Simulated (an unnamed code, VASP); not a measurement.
## GaP: VASP beside the unnamed code

Aim: how closely do two programs agree when they are given the same cell, functional and k mesh? The cell is taken from a series of runs on this material, whose earlier steps may have relaxed, scaled, displaced or heated it; both programs get it as it stands.

Calculated with the unnamed code; plane waves, with VASP 6.6.1 beside it; PBE.

### Step 1. The structure

It takes space group I-4m2 (No. 119, tetragonal). Conventional cell: a = 3.918 Å, b = 3.918 Å, c = 5.396 Å, α = 90.00°, β = 90.00°, γ = 90.00°. Nearest to P lie 4 Ga at 2.38 Å. Ga has 4 P at 2.38 Å nearest. Farther neighbours are not listed.

### Step 2. The unnamed code: zone-centre phonons, PBE

The unnamed code runs on its PAW soft_1 files.

Second derivatives magnify differences that forces hide, and they need a tight electronic threshold.

input.yaml reads:

```yaml
crystal:
  lattice:
    - [0.0, 2.7702150186, 2.6981947368]
    - [2.7702150186, 0.0, 2.6981947368]
    - [2.7702150186, 2.7702150186, 0.0]
  atoms:
    - { symbol: P, position: [0.75, 0.75, 0.75] }
    - { symbol: Ga, position: [0.0, 0.0, 0.0] }
kpoints:
  mp_grid: { grid: [12, 12, 12] }
hamiltonian:
  xc: pbe
  pseudopotentials: { kind: paw, paw: { folder: soft_1 } }
scf:
  occupations: { method: fixed }
output:
  eigenvalues: true
phonons:
  method: dfpt
  dielectric: true
  rigid_motions: translations
```

Started as:

```
$ dft run input.yaml --threads 4 --pin off --max-ram 10240MiB --backend cpu --events-out ev --progress --plain --runs-dir out
```

Numbers of over 12 decimals in the logs are rounded to 6 here.

Output:

```text
Engine: dft, aarch64-unknown-linux-gnu
Pseudopotentials: kind: paw
Pseudopotential: P, paw, valence charge 5, recommended cutoff 420 eV (normal), soft_1/P.paw
Pseudopotential: Ga, paw, valence charge 13, recommended cutoff 420 eV (normal), soft_1/Ga.paw
Functional definition: PBE
  parameter kappa = 0.804
  parameter beta = 0.066725
  exchange = pbe_x(kappa = kappa, mu = beta*pi^2/3)
  correlation = pbe_c(beta = beta)
Crystal: 2 atoms, lattice volume = 41.412 Å³
Basis set: ecut = 420 eV, 845 PW (Γ), exchange–correlation on 54×54×54 points (8 copies of the dense FFT grid, shifted against one another)
Bands: 13, of which v1, the nominal top of the filled ones, is band 9 counted from 1 (8 counted from 0)
Symmetry: 8 space group operations
k-points: 868 of 1728 (irreducible under 1 space group operation, time reversal used)
Non-local potential: P, projectors of the file, l = 0: 2, l = 1: 2, l = 2: 1
Non-local potential: Ga, projectors of the file, l = 0: 2, l = 1: 2, l = 2: 3, l = 3: 1
PAW form: soft (Blöchl's): semilocal exchange-correlation on the pseudo side does not see the compensation charge
PAW one-centre angular grid: P, 110 points (default); XC on 64 Gauss nodes
PAW one-centre angular grid: Ga, 590 points (default); XC on 64 Gauss nodes
Initial density: superposition of atomic densities (chi_scale 0.1, normalization cell, long waves kept (reshape's long-wave potential 0.00 eV rms))
Initial wavefunctions: pseudopotential atomic-orbital guess
Functional: x = pbe(κ = 0.804, μ = 0.219515), c = pbe(β = 0.066725)
SCF iter   1: F=—  HF=-4539.701528 eV  |F-HF|=—  |Δ(HF+E_count)|=         —  Δρ=4.55e-2  dr2=6.85e-1  ethr=3.10e-3  ⟨swp⟩=5.0  Hψ=60864  notcnv=0  defer=1656
preconditioner: auto → none  [insulator: Δε(μ)=1.687 eV  Ē_g=15.242 eV  n_scr=14 (ndim 8)  ℏωp=24.5 eV  f_vac=0.000  ε∞_Penn≈3.6]
SCF iter   2: F=—  HF=-4539.567169 eV  |F-HF|=—  |Δ(HF+E_count)|=   1.34e-1  Δρ=2.13e-2  dr2=1.02e-1  ethr=3.10e-3  ⟨swp⟩=2.1  Hψ=20812  notcnv=0  defer=1623
SCF iter   3: F=—  HF=-4539.563757 eV  |F-HF|=—  |Δ(HF+E_count)|=   3.41e-3  Δρ=5.63e-3  dr2=1.28e-2  ethr=5.64e-4  ⟨swp⟩=3.0  Hψ=20861  notcnv=0  defer=1707
SCF iter   4: F=—  HF=-4539.560451 eV  |F-HF|=—  |Δ(HF+E_count)|=   3.31e-3  Δρ=2.12e-3  dr2=7.62e-4  ethr=7.11e-5  ⟨swp⟩=2.3  Hψ=21171  notcnv=0  defer=1732
SCF iter   5: F=—  HF=-4539.560058 eV  |F-HF|=—  |Δ(HF+E_count)|=   3.93e-4  Δρ=4.44e-4  dr2=3.34e-5  ethr=4.23e-6  ⟨swp⟩=2.0  Hψ=20832  notcnv=0  defer=1736
SCF iter   6: F=—  HF=-4539.560077 eV  |F-HF|=—  |Δ(HF+E_count)|=   1.93e-5  Δρ=4.05e-5  dr2=3.01e-7  ethr=1.85e-7  ⟨swp⟩=2.6  Hψ=17471  notcnv=0  defer=826
SCF iter   7: F=—  HF=-4539.560077 eV  |F-HF|=—  |Δ(HF+E_count)|=   6.05e-8  Δρ=5.49e-6  dr2=9.67e-9  ethr=1.67e-9  ⟨swp⟩=2.0  Hψ=19094  notcnv=0  defer=18
SCF iter   8: F=-4539.560077 eV  HF=-4539.560077 eV  |F-HF|=2.91e-11  |Δ(HF+E_count)|=   2.26e-8  Δρ=2.18e-7  dr2=1.42e-11  ethr=1.00e-12  ⟨swp⟩=8.1  Hψ=89910  notcnv=0
SCF 1 converged in 8 iterations: F = -4539.560077 eV  dr2 = 1.42e-11
  greatest PAW one-centre occupation: 0.994 electrons in one spin orbital (limit 2), on the Ga atom at site 1 (counted from 0), in its partial waves of l = 2
NSCF: frozen V_eff on 3 k-points
DFPT response loops at Γ: preconditioner auto → none (the input reference at scf.mixing.eps_inf says where Resta's filter doesn't serve); β = 0.50; Broyden in place of MSR1
── the response to a field inside a basis, on 12×12×12 k-points: an SCF that follows is theirs, and a resumed run solves both again ──
Bands: 10, of which v1, the nominal top of the filled ones, is band 9 counted from 1 (8 counted from 0)
k-points: 468 of 1728 (irreducible under 2 space group operations, time reversal used)
Initial density: handed on by an earlier stage of this run
Initial wavefunctions: pseudopotential atomic-orbital guess (no wavefunctions were taken with the density)
Eigensolver: Dense (468 Hₖ)
SCF iter   1: F=—  HF=-4539.559606 eV  |F-HF|=—  |Δ(HF+E_count)|=         —  Δρ=2.05e-4  dr2=6.69e-6  ethr=1.00e-1
preconditioner: auto → none  [insulator: Δε(μ)=1.519 eV  Ē_g=13.082 eV  n_scr=14 (ndim 8)  ℏωp=24.5 eV  f_vac=0.010  ε∞_Penn≈4.5]
SCF iter   2: F=—  HF=-4539.559605 eV  |F-HF|=—  |Δ(HF+E_count)|=   8.48e-7  Δρ=1.58e-4  dr2=4.24e-6  ethr=3.71e-8
SCF iter   3: F=—  HF=-4539.559606 eV  |F-HF|=—  |Δ(HF+E_count)|=   1.20e-6  Δρ=3.87e-5  dr2=6.41e-7  ethr=2.35e-8
SCF iter   4: F=-4539.559605 eV  HF=-4539.559605 eV  |F-HF|=6.71e-9  |Δ(HF+E_count)|=   7.98e-7  Δρ=5.93e-6  dr2=1.11e-8  ethr=3.56e-9
SCF 1 converged in 4 iterations: F = -4539.559605 eV  dr2 = 1.11e-8
DFPT response loops at Γ: mixed as the last ones told, above
WARN: field response: ε∞ stands inside a basis, on 12×12×12 points; the force constants stand on the 12×12×12 k-mesh, whose period is 12.47 times the interband length at k = (0.0000, 0.0000, 0.0000), direct gap 1.545 eV, under 14: take them and everything formed from them as unconverged, and compare with a denser kpoints.mp_grid
SCF converged after 8 iterations
Free energy (F): -4539.560077 eV
Harris-Foulkes:  -4539.560077 eV  (|F-HF|=2.91e-11)
Internal energy: -4539.560077 eV  (E = F + TS)
E sigma→0 (E₀):  -4539.560077 eV
Fermi energy:    6.880502 eV
--- Per-component energies (eV) ---
  E_band       = -62.596001
  E_kinetic    = 180.116987
  E_local      = -1690.735451  (includes V_loc(G=0)·N_el)
  E_nonlocal   = -60.206689
  E_hartree    = 1020.317947
  E_xc         = -136.024145
  E_vxc        = -116.740531  (∫ρ·V_xc dr)
  E_paw        = -2550.207274  (= ΣΔE_a)
  E_vpaw       = -415.666009  (= ΣTr[D̂ρ^β])
  E_aug_tail   = -0.000207  (compensation charges beyond the density's cutoff)
  E_ewald      = -1302.821245
  E_smearing   = -0.000000  (= −TS)
  E_closure    = 0.000000  (closes the sum)
  Σ components = -4539.560077   (vs F -4539.560077, Δ=0.00e0)
--- Band table (eV; the first three rows and the last of 868) ---
  k-point 0: bands = [... 5 lower, -5.5333, 6.7410, 6.7410, 6.8805, 8.4251, 10.6462, 10.7038, 10.7038]
  k-point 1: bands = [... 5 lower, -5.4454, 5.8772, 6.6298, 6.7366, 8.9494, 10.7877, 10.8658, 10.9054]
  k-point 2: bands = [... 5 lower, -5.1876, 4.4186, 6.3658, 6.4951, 9.0983, 11.1993, 11.2194, 11.7486]
  k-point 867: bands = [... 5 lower, -3.5401, 0.2870, 5.6001, 5.8066, 8.3806, 11.4142, 11.6233, 15.0306]
--- Phonons (Γ-DFPT): 4 representative perturbations + reference, on 868 of 1728 k-points (Σ response iterations 12) ---
  k mesh reduced under 1 symmetry operation, with k and −k counted as one. Each operation leaves every solved perturbation unchanged. A smaller set is not considered because the run solves the response to a homogeneous field
  ASR residual: 7.764e-5 → 0.000e0 eV/Å²; symmetrization residual: 5.422e-6 eV/Å²
  ASR residual per site (eV/Å²): 6.23e-5 7.76e-5
  Γ frequencies (cm⁻¹): 0.00 0.00 0.00 347.10 347.90 347.90
  ε∞ (high-frequency dielectric tensor):
       10.653034     0.000000     0.000000
        0.000000    10.653034     0.000000
        0.000000     0.000000    10.411252
  ε⁰ (static dielectric tensor: ions relaxed, cell fixed):
       12.920622     0.000000    -0.000000
        0.000000    12.920622     0.000000
       -0.000000     0.000000    12.450830
  ε⁰ − ε∞ (ionic part):
        2.267587     0.000000    -0.000000
        0.000000     2.267587     0.000000
       -0.000000     0.000000     2.039578
  softest optical mode at Γ: 347.10 cm⁻¹; the repairs (sum rule, projections) moved no ω² at Γ by more than (0.91 cm⁻¹)²
  Born effective charges Z* (e; rows j = field, columns β = displacement):
    site 0:
        -2.22572    0.00000    0.00000
        -0.00000   -2.22572   -0.00000
         0.00000   -0.00000   -2.10601
    site 1:
         2.22572   -0.00000    0.00000
         0.00000    2.22572    0.00000
        -0.00000    0.00000    2.10601
  Z* charge neutrality: 2.429e-4 e pre-enforcement
  solved inside a basis spanned on kpoints, on 12×12×12 k-points, its susceptibility summed on 16×16×16: ε∞ is read to err by 3.3e-2, Z* by 1.4e-2 e (field_mesh: kpoints solves on kpoints); Z* is corrected for what the basis lacks
  optical modes at Γ without the LO–TO term, one row a degenerate level:
      ω (cm⁻¹)  modes    IR ((D/Å)²/amu)
        347.10      1             4.7712
        347.90      2            10.6580
  optical modes at Γ + LO–TO along q̂ = [1.0000, 0.0000, 0.0000]:
      ω (cm⁻¹)  modes    IR ((D/Å)²/amu)
        347.10      1             4.7712
        347.90      1             5.3290
        383.14      1             5.3290
  optical modes at Γ + LO–TO along q̂ = [0.0000, 1.0000, 0.0000]:
      ω (cm⁻¹)  modes    IR ((D/Å)²/amu)
        347.10      1             4.7712
        347.90      1             5.3290
        383.14      1             5.3290
  optical modes at Γ + LO–TO along q̂ = [0.0000, 0.0000, 1.0000]:
      ω (cm⁻¹)  modes    IR ((D/Å)²/amu)
        347.90      2            10.6580
        379.58      1             4.7712
```

Wall time 1.9 min (4 threads of Arm Neoverse V1, shared host); peak memory 1.9 GiB.

(Part 1 of 2 ends here.)

[Lines on the potential files, build, host, timing and source positions are cut from VASP's logs without a mark.]

[Logs are printed without paths, hosts, clocks, repeated set-up lines and the standing remarks that a program may print on its own settings, such as how far it seeks lower states.]

[Hosts, paths, dates, database ids (printed as entryN), source tags and the programs' standing remarks are cut or masked in the printed files.]

[VASP runs that did not converge can be left out without a line of their own.]
